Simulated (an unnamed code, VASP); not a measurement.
## CuCl (Nantokite): VASP beside the unnamed code

Wanted: the spread between two codes on one cell, functional and k mesh. The two relaxations start from unlike cells of this crystal (the structure described is the unnamed code's start), so only their ends are compared.

Program: the unnamed code. Level of theory: plane waves, with VASP 6.6.1 beside it; PBEsol with D3(BJ). Results are calculated unless marked as measured.

## 1. Starting point

It takes space group F-43m (No. 216, cubic). Conventional cell: a = 5.406 Å, b = 5.406 Å, c = 5.406 Å, α = 90.00°, β = 90.00°, γ = 90.00°. Nearest to Cu lie 4 Cl at 2.34 Å. Cl has 4 Cu at 2.34 Å nearest. Farther neighbours and most contacts between anions are not listed.

## 2. The unnamed code: relaxation of cell and atoms, PBEsol with D3(BJ)

The unnamed code runs on its default PAW (the set named soft_2) files.

The relaxed volume is the usual yardstick between codes: in a stiff, nearly cubic crystal its relative difference is about their pressure difference at one cell divided by the bulk modulus.

Input file input.yaml:

```yaml
crystal:
  lattice:
    - [0.0, 2.70285, 2.70285]
    - [2.70285, 0.0, 2.70285]
    - [2.70285, 2.70285, 0.0]
  atoms:
    - { symbol: Cu, position: [0.0, 0.0, 0.0] }
    - { symbol: Cl, position: [0.25, 0.25, 0.25] }
kpoints:
  mp_grid: { grid: [10, 10, 10] }
hamiltonian:
  xc: pbesol
  dispersion: d3bj
scf:
  occupations: { method: gaussian, width: 0.02 }
output:
  forces: true
  stress: true
  eigenvalues: true
basis:
  ecutwfc: 420.0
relax:
  adjacent_minimum: "off"
  f_tol: 0.005
  max_steps: 60
  cell: { stress_tol: 0.03 }
```

Run with:

```
$ dft run input.yaml --threads 4 --pin off --max-ram 8192MiB --backend cpu --events-out ev --progress --plain --runs-dir out
```

Numbers of over 12 decimals in the logs are rounded to 6 here.

What it wrote:

```text
Engine: dft, aarch64-unknown-linux-gnu
Pseudopotentials: kind: paw
Pseudopotential: Cu, paw, valence charge 19, recommended cutoff 420 eV (normal), Cu.paw
Pseudopotential: Cl, paw, valence charge 7, recommended cutoff 420 eV (normal), Cl.paw
Functional definition: PBEsol
  exchange = pbesol_x
  correlation = pbesol_c
Crystal: 2 atoms, lattice volume = 39.491 Å³
Basis set: ecut = 420 eV, 749 PW (Γ), exchange–correlation on 54×54×54 points (8 copies of the dense FFT grid, shifted against one another)
Bands: 17, of which v1, the nominal top of the filled ones, is band 13 counted from 1 (12 counted from 0)
Symmetry: 24 space group operations
Space group: F-43m (ITA 216), of the structure as read, at distance tolerance 3.4e-5 Å
k-points: 47 of 1000 (time reversal used)
Non-local potential: Cu, projectors of the file, l = 0: 3, l = 1: 2, l = 2: 3, l = 3: 1
Non-local potential: Cl, projectors of the file, l = 0: 2, l = 1: 2, l = 2: 2
PAW form: soft (Blöchl's): semilocal exchange-correlation on the pseudo side does not see the compensation charge
PAW frozen core: Cu, regenerated for the run's functional, and the local potential with it (the file was generated under x = pbe(κ = 0.804, μ = 0.219515), c = pbe(β = 0.066725))
PAW frozen core: Cl, regenerated for the run's functional, and the local potential with it (the file was generated under x = pbe(κ = 0.804, μ = 0.219515), c = pbe(β = 0.066725))
PAW one-centre angular grid: Cu, 590 points (default); XC on 64 Gauss nodes
PAW one-centre angular grid: Cl, 110 points (default); XC on 64 Gauss nodes
Initial density: superposition of atomic densities (neutral atoms: chi_scale 0, normalization atom), corrected by the library's trained network
Initial wavefunctions: pseudopotential atomic-orbital guess
Functional: x = pbesol(κ = 0.804, μ = 0.123457), c = pbesol(β = 0.046)
SCF iter   1: F=—  HF=-7650.767400 eV  |F-HF|=—  |Δ(HF+E_count)|=         —  Δρ=1.14e-2  dr2=3.31e-2  ethr=1.77e-3  ⟨swp⟩=5.9  Hψ=4101  notcnv=0
preconditioner: auto → none  [insulator: Δε(μ)=0.300 eV  Ē_g=10.261 eV  σ=0.020 eV  W_gap=1.00  n_scr=14 (ndim 8)  ℏωp=25.1 eV  f_vac=0.145  D(μ)=0.00/eV (n_scr^D=0)  ε∞_Penn≈7.0]
SCF iter   2: F=—  HF=-7650.768337 eV  |F-HF|=—  |Δ(HF+E_count)|=   9.37e-4  Δρ=1.19e-2  dr2=3.42e-2  ethr=1.27e-4  ⟨swp⟩=2.1  Hψ=1925  notcnv=0
SCF iter   3: F=—  HF=-7650.759248 eV  |F-HF|=—  |Δ(HF+E_count)|=   9.09e-3  Δρ=3.30e-3  dr2=2.67e-3  ethr=1.27e-4  ⟨swp⟩=2.2  Hψ=1296  notcnv=0
SCF iter   4: F=—  HF=-7650.758766 eV  |F-HF|=—  |Δ(HF+E_count)|=   4.83e-4  Δρ=7.70e-4  dr2=1.23e-4  ethr=1.03e-5  ⟨swp⟩=2.6  Hψ=1528  notcnv=0
SCF iter   5: F=—  HF=-7650.758774 eV  |F-HF|=—  |Δ(HF+E_count)|=   8.79e-6  Δρ=5.30e-5  dr2=7.34e-7  ethr=4.74e-7  ⟨swp⟩=2.0  Hψ=1027  notcnv=0
SCF iter   6: F=—  HF=-7650.758775 eV  |F-HF|=—  |Δ(HF+E_count)|=   7.46e-7  Δρ=1.15e-5  dr2=3.44e-8  ethr=3.85e-10  ⟨swp⟩=6.2  Hψ=3742  notcnv=0
SCF iter   7: F=-7650.758775 eV  HF=-7650.758775 eV  |F-HF|=4.50e-10  |Δ(HF+E_count)|=   3.04e-8  Δρ=1.23e-6  dr2=4.45e-10  ethr=1.32e-10  ⟨swp⟩=2.1  Hψ=2735  notcnv=0
SCF 1 converged in 7 iterations: F = -7650.758775 eV  dr2 = 4.45e-10
  greatest PAW one-centre occupation: 1.000 electrons in one spin orbital (limit 2), on the Cu atom at site 0 (counted from 0), in its partial waves of l = 0
relax step   1: F+E_penalty+E_count = -7650.75877523 eV  Δ(F+E_penalty+E_count) = +0.000e0 eV  max|allowed force component| = 4.163e-17 eV/Å  Δτ_max = 0.0000 Å  P = -5.347 GPa  Ω = 39.491 Å³  (7 SCF iters, dr2 threshold 1.00e-7 eV, accepted)
[...]
relax step   3: F+E_penalty+E_count = -7650.82730724 eV  Δ(F+E_penalty+E_count) = -2.324e-2 eV  max|allowed force component| = 2.544e-17 eV/Å  Δτ_max = 0.0000 Å  P = +1.019 GPa  Ω = 35.273 Å³  energy of the carried Pulay correction = +1.393e-3 eV  (6 SCF iters, dr2 threshold 2.00e-7 eV, accepted)
[...]
relax step   4: F+E_penalty+E_count = -7650.82865387 eV  Δ(F+E_penalty+E_count) = -1.347e-3 eV  max|allowed force component| = 3.123e-17 eV/Å  Δτ_max = 0.0000 Å  P = -0.122 GPa  Ω = 35.835 Å³  energy of the carried Pulay correction = +1.198e-3 eV  (5 SCF iters, dr2 threshold 2.00e-7 eV, accepted)
[...]
relax step   5: F+E_penalty+E_count = -7650.82869850 eV  Δ(F+E_penalty+E_count) = -4.463e-5 eV  max|allowed force component| = 3.238e-17 eV/Å  Δτ_max = 0.0000 Å  P = -0.004 GPa  Ω = 35.774 Å³  energy of the carried Pulay correction = +1.219e-3 eV  (4 SCF iters, dr2 threshold 3.69e-8 eV, accepted)
[...]
relax step   6: F+E_penalty+E_count = -7650.82729151 eV  Δ(F+E_penalty+E_count) = +1.407e-3 eV  max|allowed force component| = 3.007e-17 eV/Å  Δτ_max = 0.0000 Å  P = +0.008 GPa  Ω = 35.774 Å³  stress off target by 7.91e-3 GPa  SCF on the basis re-selected at this cell (its energy is not comparable with the rows above)  (7 SCF iters)
basis re-selected at this cell: Δ(F+E_penalty+E_count) = +1.407e-3 eV, ΔP = +0.012 GPa vs the last step (what re-selecting the basis moved, of the pressure what is left beyond the Pulay correction that the steps carried, after the strain that the cell walked since its last selection, with what the two solves' SCF thresholds leave and, on support functions, any second-order correction that the steps lacked; it is no measure of the basis error at this ecutwfc). The dense FFT grid was sized anew with the basis: this SCF ran on 25×25×25 points, the steps before it on 27×27×27, so part of this shift can come from that change (see relax.cell in the input reference). [rest of the remark cut]
SCF converged after 7 iterations
Free energy (F): -7650.827292 eV
Harris-Foulkes:  -7650.827292 eV  (|F-HF|=1.82e-12)
Internal energy: -7650.827292 eV  (E = F + TS)
E sigma→0 (E₀):  -7650.827292 eV
Fermi energy:    8.963411 eV
--- Per-component energies (eV) ---
  E_band       = -493.682555
  E_kinetic    = 463.149999
  E_local      = -5701.335085  (includes V_loc(G=0)·N_el)
  E_nonlocal   = 436.742703
  E_hartree    = 2506.931922
  E_xc         = -193.143667
  E_vxc        = -234.415789  (∫ρ·V_xc dr)
  E_paw        = -2281.765540  (= ΣΔE_a)
  E_vpaw       = -471.688581  (= ΣTr[D̂ρ^β])
  E_aug_tail   = 0.000335  (compensation charges beyond the density's cutoff)
  E_ewald      = -2881.172360
  E_disp       = -0.520233  (pairwise vdW)
  E_core_change = 0.284634  (= ΣΔE_core)
  E_smearing   = -0.000000  (= −TS)
  E_closure    = -0.000000  (closes the sum)
  Σ components = -7650.827292   (vs F -7650.827292, Δ=0.00e0)
--- Forces (eV/Å), atoms counted from 1 ---
  atom   1  Cu    -0.00000000     0.00000000     0.00000000
  atom   2  Cl    -0.00000000     0.00000000     0.00000000
  max |Σ_I F_I| component: 1.62e-16 eV/Å
--- Stress (GPa, compression-positive) ---
        0.007908      -0.000000      -0.000000
       -0.000000       0.007908      -0.000000
       -0.000000      -0.000000       0.007908
  P = ⅓ Tr σ = 0.0079 GPa (0.079 kbar)
--- Band table (eV; the first three rows and the last of 47) ---
  k-point 0: bands = [... 9 lower, 6.7573, 8.6496, 8.6496, 8.6496, 9.2766, 15.1935, 15.1935, 15.1935]
  k-point 1: bands = [... 9 lower, 6.7490, 8.3052, 8.5879, 8.5879, 9.7969, 14.9795, 15.3464, 15.3464]
  k-point 2: bands = [... 9 lower, 6.7402, 7.8192, 8.4248, 8.4248, 10.6474, 14.6900, 15.6557, 15.6557]
  k-point 46: bands = [... 9 lower, 6.6583, 6.9750, 7.2294, 7.6023, 13.3373, 14.1477, 16.5323, 16.5852]
--- Relaxed structure (5 steps of the walk, 5 accepted, 1 SCFs on fresh bases) ---
  F+E_penalty+E_count = -7650.82729151 eV   max|allowed force component| = 3.007e-17 eV/Å   (the final SCF, on the basis selected at the relaxed cell)
  cell:  # Å, volume = 35.7744 Å³
    - [0, 2.615257, 2.615257]
    - [2.615257, 0, 2.615257]
    - [2.615257, 2.615257, 0]
  atoms:
    - { symbol: Cu, position: [0, 0, 0] }
    - { symbol: Cl, position: [0.25, 0.25, 0.25] }
```

The job ended after 6.2 s (4 threads of Arm Neoverse V1, shared host; peak memory 0.36 GiB).

Reading the cycles: dr2 is the Hartree energy of the density residual (eV), the measure of convergence; HF is the Harris–Foulkes estimate of the energy, which meets the free energy F at convergence.

## 3. VASP: relaxation of cell and atoms, PBEsol with D3(BJ)

Its own start cell and the same functional, mesh and smearing now go to VASP, with its own data sets.

Lines of VASP's logs that name or quote its potential files are left out.

Input file INCAR:

```
SYSTEM = CuCl
PREC = Accurate
ENCUT = 600
EDIFF = 1E-07
NELM = 120
ISMEAR = 0
SIGMA = 0.02
LREAL = .FALSE.
ALGO = Normal
GGA = PS
IVDW = 12
NBANDS = 15
LASPH = .TRUE.
LORBIT = 11
LWAVE = .FALSE.
LCHARG = .FALSE.
ISIF = 3
IBRION = 2
NSW = 80
EDIFFG = -0.005
GGA_COMPAT = .FALSE.
NELMIN = 4
EFERMI = MIDGAP
```

Input file POSCAR:

```
CuCl
1.0
    0.0000000000      2.6188964447      2.6188964447
    2.6188964447      0.0000000000      2.6188964447
    2.6188964447      2.6188964447      0.0000000000
Cu Cl
1 1
Direct
    0.0000000000      0.0000000000      0.0000000000
    0.2500000000      0.2500000000      0.2500000000
```

Input file KPOINTS:

```
Automatic mesh
0
Gamma
10 10 10
0 0 0
```

Potentials, in the order of the species: Cu and Cl (PBE family, release 64).

Run with:

```
$ mpirun -np 1 vasp_std
```

What it wrote:

```text
[banner, memory and clock lines left out]
running    1 mpi-ranks, on    1 nodes
 distrk:  each k-point on    1 cores,    1 groups
 distr:  one band on    1 cores,    1 groups

 POSCAR found type information on POSCAR CuCl
 POSCAR found :  2 types and       2 ions
|                                                                             |
|               ----> ADVICE to this user running VASP <----                  |
|                                                                             |
|     You enforced a specific xc type in the INCAR file but a different       |
|     [... a line on the potential file left out ...]
|     I HOPE YOU KNOW WHAT YOU ARE DOING!                                     |
|                                                                             |

 LDA part: xc-table for (Slater+PW92), standard interpolation
 POSCAR, INCAR and KPOINTS ok, starting setup
 FFT: planning ... GRIDC
 FFT: planning ... GRID_SOFT
 FFT: planning ... GRID
 WAVECAR not read
 entering main loop
       N       E                     dE             d eps       ncg     rms          rms(c)
DAV:   1     0.123160915992E+03    0.12316E+03   -0.94548E+03  1424   0.170E+03
DAV:   2     0.334704524058E+01   -0.11981E+03   -0.11005E+03  1557   0.302E+02
DAV:   3    -0.706672695143E+01   -0.10414E+02   -0.10252E+02  1809   0.905E+01
DAV:   4    -0.733554242448E+01   -0.26882E+00   -0.26848E+00  1669   0.140E+01
DAV:   5    -0.734628316225E+01   -0.10741E-01   -0.10739E-01  2059   0.311E+00    0.665E+00
DAV:   6    -0.720304836949E+01    0.14323E+00   -0.26263E+00  1508   0.476E+01    0.397E+00
DAV:   7    -0.705646764743E+01    0.14658E+00   -0.71369E-01  1522   0.266E+01    0.204E+00
DAV:   8    -0.705419583411E+01    0.22718E-02   -0.22017E-02  2256   0.156E+00    0.675E-01
DAV:   9    -0.705266623158E+01    0.15296E-02   -0.55728E-03  1782   0.238E+00    0.498E-02
DAV:  10    -0.705273632604E+01   -0.70094E-04   -0.46259E-04  2237   0.338E-01    0.315E-02
DAV:  11    -0.705275822309E+01   -0.21897E-04   -0.41116E-05  2122   0.103E-01    0.198E-02
DAV:  12    -0.705275607091E+01    0.21522E-05   -0.54088E-06  2185   0.341E-02    0.709E-03
DAV:  13    -0.705275597081E+01    0.10011E-06   -0.11911E-06  2143   0.226E-02    0.177E-03
DAV:  14    -0.705275602530E+01   -0.54497E-07   -0.13485E-07  1271   0.849E-03
   1 F= -.75707023E+01 E0= -.75707023E+01  d E =-.757070E+01
 curvature:   0.00 expect dE= 0.000E+00 dE for cont linesearch  0.000E+00
 trial: gam= 0.00000 g(F)=  0.337E-46 g(S)=  0.205E-04 ort = 0.000E+00 (trialstep = 0.100E+01)
 search vector abs. value=  0.205E-04
 bond charge predicted
       N       E                     dE             d eps       ncg     rms          rms(c)
DAV:   1    -0.705379240056E+01   -0.10364E-02   -0.59320E-03  1424   0.171E+00    0.158E-01
DAV:   2    -0.705351254998E+01    0.27985E-03   -0.27195E-03  1424   0.154E+00    0.564E-02
DAV:   3    -0.705339503532E+01    0.11751E-03   -0.49214E-04  1452   0.727E-01    0.275E-02
DAV:   4    -0.705338481384E+01    0.10221E-04   -0.36471E-05  2208   0.719E-02    0.131E-02
DAV:   5    -0.705338260883E+01    0.22050E-05   -0.36458E-06  2233   0.487E-02    0.405E-03
DAV:   6    -0.705338203698E+01    0.57185E-06   -0.97016E-07  2178   0.117E-02    0.923E-04
DAV:   7    -0.705338206254E+01   -0.25560E-07   -0.43771E-08   880   0.199E-03
   2 F= -.75707023E+01 E0= -.75707023E+01  d E =0.871362E-07
 trial-energy change:    0.000000  1 .order   -0.000005   -0.000021    0.000011
 step:   0.4295(harm=  0.6415)  dis= 0.00000  next Energy=    -7.570706 (dE=-0.404E-05)
 reached required accuracy - stopping structural energy minimisation
```

Parts of OUTCAR (step 3):

```text
ion  position               nearest neighbor table
   1  0.000  0.000  0.000-   2 2.27   2 2.27   2 2.27   2 2.27
   2  0.250  0.250  0.250-   1 2.27   1 2.27   1 2.27   1 2.27

  LATTYP: Found a face centered cubic cell.
 ALAT       =     5.2377928894

 Subroutine GETGRP returns: Found 24 space group operations
 (whereof 24 operations were pure point group operations)

The static configuration has the point symmetry T_d .

 Found     47 irreducible k-points:

   k-points           NKPTS =     47   k-points in BZ     NKDIM =     47   number of bands    NBANDS=     15

   dimension x,y,z NGX =    30 NGY =   30 NGZ =   30
   dimension x,y,z NGXF=    60 NGYF=   60 NGZF=   60

   ENCUT  =  600.0 eV  44.10 Ry    6.64 a.u.   7.40  7.40  7.40*2*pi/ulx,y,z

   NELECT =      18.0000    total number of electrons

 k-points in reciprocal lattice and weights: Automatic mesh
   0.00000000  0.00000000  0.00000000       0.001
   0.10000000  0.00000000  0.00000000       0.008
   0.20000000  0.00000000  0.00000000       0.008
   0.30000000  0.00000000  0.00000000       0.008
   0.40000000  0.00000000  0.00000000       0.008
   0.50000000  0.00000000  0.00000000       0.004
   0.10000000  0.10000000  0.00000000       0.006
   0.20000000  0.10000000  0.00000000       0.024
   0.30000000  0.10000000  0.00000000       0.024
[...]
-0.30000000  0.40000000  0.20000000       0.024
  -0.30000000  0.50000000  0.20000000       0.012

 Edisp (eV)   -0.51795

 average (electrostatic) potential at core
       1 -65.2172       2 -92.6193

 E-fermi :   5.0520

 k-point     1 :       0.0000    0.0000    0.0000
  band No.  band energies     occupation
    ...
      5       2.8816      2.00000
      6       2.8816      2.00000
      7       4.7426      2.00000
      8       4.7426      2.00000
      9       4.7426      2.00000
     10       5.3614      0.00000
     11      11.4148      0.00000
     12      11.4148      0.00000
     13      11.4148      0.00000
     14      16.6681      0.00000
    ...

 k-point     2 :       0.1000    0.0000    0.0000
  band No.  band energies     occupation
    ...
      5       2.8734      2.00000
      6       2.8734      2.00000
      7       4.4036      2.00000
      8       4.6821      2.00000
      9       4.6821      2.00000
     10       5.8791      0.00000
     11      11.1837      0.00000
     12      11.5685      0.00000
     13      11.5685      0.00000
     14      16.2194      0.00000
    ...

 k-point     3 :       0.2000    0.0000    0.0000
  band No.  band energies     occupation
    ...
      5       2.8646      2.00000
      6       2.8646      2.00000
      7       3.9261      2.00000
      8       4.5218      2.00000
      9       4.5218      2.00000
     10       6.7303      0.00000
     11      10.8608      0.00000
     12      11.8781      0.00000
     13      11.8781      0.00000
     14      15.7748      0.00000
    ...

 Edisp (eV)   -0.51732

  Total      -0.00941    -0.00941    -0.00941    -0.00000     0.00000    -0.00000
  in kB      -0.41931    -0.41931    -0.41931    -0.00000     0.00000    -0.00000
  external pressure =       -0.42 kB  Pullay stress =        0.00 kB

  energy-cutoff  :      600.00
  volume of cell :       35.97
      direct lattice vectors                 reciprocal lattice vectors
     0.000000000  2.619960342  2.619960342    -0.190842583  0.190842583  0.190842583
     2.619960342 -0.000000000  2.619960342     0.190842583 -0.190842583  0.190842583
     2.619960342  2.619960342  0.000000000     0.190842583  0.190842583 -0.190842583

 POSITION                                       TOTAL-FORCE (eV/Angst)
 -----------------------------------------------------------------------------------
      0.00000      0.00000      0.00000         0.000000      0.000000      0.000000
      1.30998      1.30998      1.30998        -0.000000     -0.000000     -0.000000
 -----------------------------------------------------------------------------------
    total drift:                               -0.000000     -0.000000     -0.000000

  FREE ENERGIE OF THE ION-ELECTRON SYSTEM (eV)
  ---------------------------------------------------
  free  energy   TOTEN  =        -7.5707022620 eV

  energy  without entropy=       -7.5707022620  energy(sigma->0) =       -7.57070226

 reached required accuracy - stopping structural energy minimisation

 total charge
# of ion       s       p       d       tot
------------------------------------------
    1        0.315   0.322   9.375  10.011
    2        1.574   3.494   0.000   5.068
--------------------------------------------------
tot          1.888   3.816   9.375  15.079

[... 3 further parts left out ...]
```

This run has no spin polarisation, so a moment on Cu, if there is one, isn't seen. The run keeps the 24 symmetry operations of its start, so it cannot find a distortion of lower symmetry.

## 4. Comparison

Known differences besides the potentials themselves: the data sets hold 26 valence electrons in the unnamed code (on its default PAW (the set named soft_2) files) and 18 in VASP; the cutoff is 420 eV in the unnamed code and 600 eV in VASP; the unnamed code makes its cores anew for this functional, VASP keeps those of its PBE data sets; the unnamed code adds a Pulay correction to the stress that steers its cell, VASP none. Total energies have different zeros and are not compared.

The two programs side by side:

```
                                         quantity  unnamed  VASP  difference
                                      volume (Å³)   35.77  35.97     -0.54 %
edge a after relaxation, in the typed setting (Å)   3.699  3.705     -0.18 %
```

## 5. Results

| Quantity | Value |
| --- | --- |
| difference in volume (relaxation of cell and atoms, PBEsol with D3(BJ)) | -0.54 % |

What this shows: The difference in volume is -0.54 % (relaxation of cell and atoms, PBEsol with D3(BJ)), within the 1.2 % picked in this series as the mark of a large difference, as far as the stopping tolerances let one tell. The data sets hold unlike numbers of valence electrons (26 in the unnamed code and 18 in VASP), so part of the differences may come from the potentials. 1 further pair of this series is not shown here. How closely two codes agree says nothing of how well the functional describes the real material.

[Lines on the potential files, build, host, timing and source positions are cut from VASP's logs without a mark.]

[Logs are printed without paths, hosts, clocks, repeated set-up lines and the standing remarks that a program may print on its own settings, such as how far it seeks lower states.]

[Hosts, paths, dates, database ids (printed as entryN), source tags and the programs' standing remarks are cut or masked in the printed files.]

[VASP runs that did not converge can be left out without a line of their own.]
